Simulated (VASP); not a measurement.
# YbTl3 (Pm-3m) in VASP: single point with r2SCAN

Aim: the single point of YbTl3 with r2SCAN.

Program: VASP 6.6.1. These are calculated values, not measurements. Logs are shortened: lines on timing, memory, paths and dates and some standing lists are left out, and cuts for length are marked.

## Step 1: Starting point

The structure is cubic, space group Pm-3m (No. 221). The conventional cell has a = 4.613 Å, b = 4.613 Å, c = 4.613 Å, α = 90.00°, β = 90.00°, γ = 90.00°. Around Yb (site symmetry m-3m) lie 12 Tl at 3.26 Å. Tl (site symmetry 4/mmm) has 4 Yb at 3.26 Å and 8 Tl at 3.26 Å as nearest neighbours.

## Step 2: Single point, r2SCAN

POSCAR reads:

```
YbTl3
1.0
    4.6130000000      0.0000000000      0.0000000000
    0.0000000000      4.6130000000      0.0000000000
    0.0000000000      0.0000000000      4.6130000000
Yb Tl
1 3
Direct
    0.0000000000      0.0000000000      0.0000000000
    0.0000000000      0.5000000000      0.5000000000
    0.5000000000      0.0000000000      0.5000000000
    0.5000000000      0.5000000000      0.0000000000
```

INCAR.step1 reads:

```
PREC = Accurate ; ENCUT = 520
ISMEAR = -1 ; SIGMA = 0.1
LREAL = False ; LASPH = True
NELM = 100 ; NBANDS = 40
GGA = PE ; ALGO = Normal
EDIFF = 1E-4 ; LWAVE = True
LCHARG = False
```

INCAR.step2 reads:

```
PREC = Accurate ; ENCUT = 520
EDIFF = 1E-7 ; ISMEAR = -1
SIGMA = 0.1 ; LREAL = False
LASPH = True ; NELM = 100
ALGO = Normal ; ISIF = 2
LWAVE = False ; LCHARG = False
METAGGA = R2SCAN ; LMIXTAU = True
NBANDS = 40 ; ISTART = 1
```

KPOINTS reads:

```
Automatic mesh
0
Gamma
  6 6 6
  0.5 0.5 0.5
```

Potentials or basis: VASP PAW PBE potentials, release 64 (Yb, Tl_d).

Started as:

```
> cat potpaw_PBE.64/Yb/POTCAR potpaw_PBE.64/Tl_d/POTCAR > POTCAR
> cp INCAR.step1 INCAR
> mpirun -np 1 vasp_std > vasp.out
> cp INCAR.step2 INCAR
> mpirun -np 1 vasp_std > vasp.out
```

OUTCAR:

```text
PREC = Accurate
   ENCUT = 520
   EDIFF = 1E-7
   ISMEAR = -1
   LREAL = False
   LASPH = True
   NELM = 100
   ISIF = 2
   METAGGA = R2SCAN
   ISTART = 1

 ion  position               nearest neighbor table
   1  0.000  0.000  0.000-   2 3.26   3 3.26   4 3.26   2 3.26   3 3.26   2 3.26   4 3.26   2 3.26
                             3 3.26   4 3.26   3 3.26   4 3.26
   2  0.000  0.500  0.500-   1 3.26   3 3.26   4 3.26   1 3.26   4 3.26   1 3.26   3 3.26   1 3.26
                             3 3.26   4 3.26   4 3.26   3 3.26
   3  0.500  0.000  0.500-   1 3.26   2 3.26   4 3.26   1 3.26   4 3.26   2 3.26   4 3.26   4 3.26
                             1 3.26   2 3.26   1 3.26   2 3.26
   4  0.500  0.500  0.000-   1 3.26   2 3.26   3 3.26   2 3.26   3 3.26   1 3.26   3 3.26   3 3.26
                             1 3.26   2 3.26   2 3.26   1 3.26

  LATTYP: Found a simple cubic cell.
 ALAT       =     4.6130000000

  Lattice vectors:

 A1 = (   4.6130000000,   0.0000000000,   0.0000000000)
 A2 = (   0.0000000000,   4.6130000000,   0.0000000000)
 A3 = (   0.0000000000,   0.0000000000,   4.6130000000)

Analysis of symmetry for initial positions (statically):
=====================================================================
 Subroutine PRICEL returns:
 Original cell was already a primitive cell.

 Routine SETGRP: Setting up the symmetry group for a
 simple cubic supercell.

 Subroutine GETGRP returns: Found 48 space group operations
 (whereof 48 operations were pure point group operations)
 out of a pool of 48 trial point group operations.

The static configuration has the point symmetry O_h .

Analysis of symmetry for dynamics (positions and initial velocities):
=====================================================================
 Subroutine PRICEL returns:
 Original cell was already a primitive cell.

 Routine SETGRP: Setting up the symmetry group for a
 simple cubic supercell.

 Subroutine GETGRP returns: Found 48 space group operations
 (whereof 48 operations were pure point group operations)
 out of a pool of 48 trial point group operations.

The dynamic configuration has the point symmetry O_h .

 Subroutine INISYM returns: Found 48 space group operations
 (whereof 48 operations are pure point group operations),
 and found     1 'primitive' translations

----------------------------------------------------------------------------------------

                                     Primitive cell

[... 79 lines left out ...]
   EDIFF  = 0.1E-06   stopping-criterion for ELM
   LREAL  =      F    real-space projection
   EDIFFG = 0.1E-05   stopping-criterion for IOM
   NSW    =      0    number of steps for IOM
   IBRION =     -1    ionic relax: 0-MD 1-quasi-New 2-CG
   NFREE  =      0    steps in history (QN), initial steepest desc. (CG)
   ISIF   =      2    stress and relaxation
   ISYM   =      2    0-nonsym 1-usesym 2-fastsym
   POTIM  = 0.5000    time-step for ionic-motion
   TEBEG  =    0.0;   TEEND  =   0.0 temperature during run
   PSTRESS=    0.0 pullay stress
   NELECT =      63.0000    total number of electrons
   NUPDOWN=      -1.0000    fix difference up-down
   EMIN   =  10.00;   EMAX   =-10.00  energy-range for DOS
   EFERMI =   0.00;   METHOD = LEGACY
   ISMEAR =    -1;   SIGMA  =   0.10  broadening in eV -4-tet -1-fermi 0-gaus
   EFERMI_NEDOS =   21; number of points for ismear=-14 and -15
   IALGO  =     38    algorithm
   IMIX   =      4    mixing-type and parameters
     AMIX     =   0.40;   BMIX     =  1.00
     AMIX_MAG =   1.60;   BMIX_MAG =  1.00
  volume/ion in A,a.u.               =      24.54       165.61
  Fermi-wavevector in a.u.,A,eV,Ry     =   1.412120  2.668520 27.131139  1.994082
  Thomas-Fermi vector in A             =   2.533901
   LORBIT       =      0    0 simple, 1 ext, 2 COOP (PROOUT), +10 PAW based schemes
   METAGGA = R2SCAN    functional components
   LHFCALC =     F    Hartree Fock is set to
   AEXX    =    0.0000 exact exchange contribution
   IVDW    =     0    specifies the selected vdW correction
   LEPSILON=     F    determine dielectric tensor
   LRPA    =     F    only Hartree local field effects (RPA)
 non-spin polarized calculation
  energy-cutoff  :      520.00
  volume of cell :       98.16
 maximum number of plane-waves:      2657
 NGX is ok and might be reduce to    36
   NGX = 17   NGY = 17   NGZ = 17

 number of electron      62.9999993 magnetization

 Free energy of the ion-electron system (eV)
  ---------------------------------------------------
  ext. energy  EPLUGINS =         0.00000000
  ---------------------------------------------------
  free energy    TOTEN  =      -196.12496113 eV

  energy without entropy =     -196.03290090  energy(sigma->0) =     -196.07893101

 E-fermi :   6.9634     XC(G=0): -11.9014

 val. band max:        6.9554001927   @ k =   0.4167   0.0833   0.0833
 cond. band min:       7.1850092054   @ k =   0.4167   0.4167   0.0833
 fundamental gap:      0.2296090127
 Fermi energy:         6.9633534279

 k-point     1 :       0.0833    0.0833    0.0833
  band No.  band energies     occupation
      1     -46.4381      2.00000
      2     -18.1800      2.00000
      3     -18.1784      2.00000
      4     -18.1784      2.00000
      5      -5.7997      2.00000
      6      -5.7649      2.00000
[... 419 lines left out ...]
     39      12.8402      0.00000
     40      15.7594      0.00000

------------------------ aborting loop because EDIFF is reached ----------------------------------------

  FORCE on cell =-STRESS in cart. coord.  units (eV):
  Direction    XX          YY          ZZ          XY          YZ          ZX
  --------------------------------------------------------------------------------------
  -------------------------------------------------------------------------------------
  Total        3.0879480      3.0879480      3.0879480      0.0000000     -0.0000000      0.0000000
  in kB       50.3999612     50.3999612     50.3999612      0.0000000     -0.0000000      0.0000000
  external PRESSURE =      50.3999612 kB  Pullay stress =       0.0000000 kB

 VOLUME and BASIS-vectors are now :
 -----------------------------------------------------------------------------
  energy-cutoff  :      520.00
  volume of cell :       98.16
      direct lattice vectors                 reciprocal lattice vectors
     4.613000000  0.000000000  0.000000000     0.216778669  0.000000000  0.000000000
     0.000000000  4.613000000  0.000000000     0.000000000  0.216778669  0.000000000
     0.000000000  0.000000000  4.613000000     0.000000000  0.000000000  0.216778669

 POSITION                                       TOTAL-FORCE (eV/Angst)
 -----------------------------------------------------------------------------------
      0.00000      0.00000      0.00000         0.000000      0.000000      0.000000
      0.00000      2.30650      2.30650         0.000000      0.000000      0.000000
      2.30650      0.00000      2.30650         0.000000      0.000000      0.000000
      2.30650      2.30650      0.00000         0.000000      0.000000      0.000000
 -----------------------------------------------------------------------------------
    total drift:                                0.000000      0.000000      0.000000

  FREE ENERGIE OF THE ION-ELECTRON SYSTEM (eV)
  ---------------------------------------------------
  free  energy   TOTEN  =      -196.1249611287 eV

  energy  without entropy=     -196.0329008983  energy(sigma->0) =     -196.07893101
```

Wall time 8.8 min (1 thread of Intel Xeon Platinum 8375C at 2.90GHz (Ice Lake), shared host); peak memory 0.24 GiB.

What came out:

- Free energy: -196.1250 eV
- Pressure: 5.0 GPa
- Band gap on the k mesh: none (metal or under the smearing width)

Caveat: the PAW data sets were made with another functional, which shifts forces and pressure a little; without U or exact exchange the f levels are misplaced, which can shift volumes.
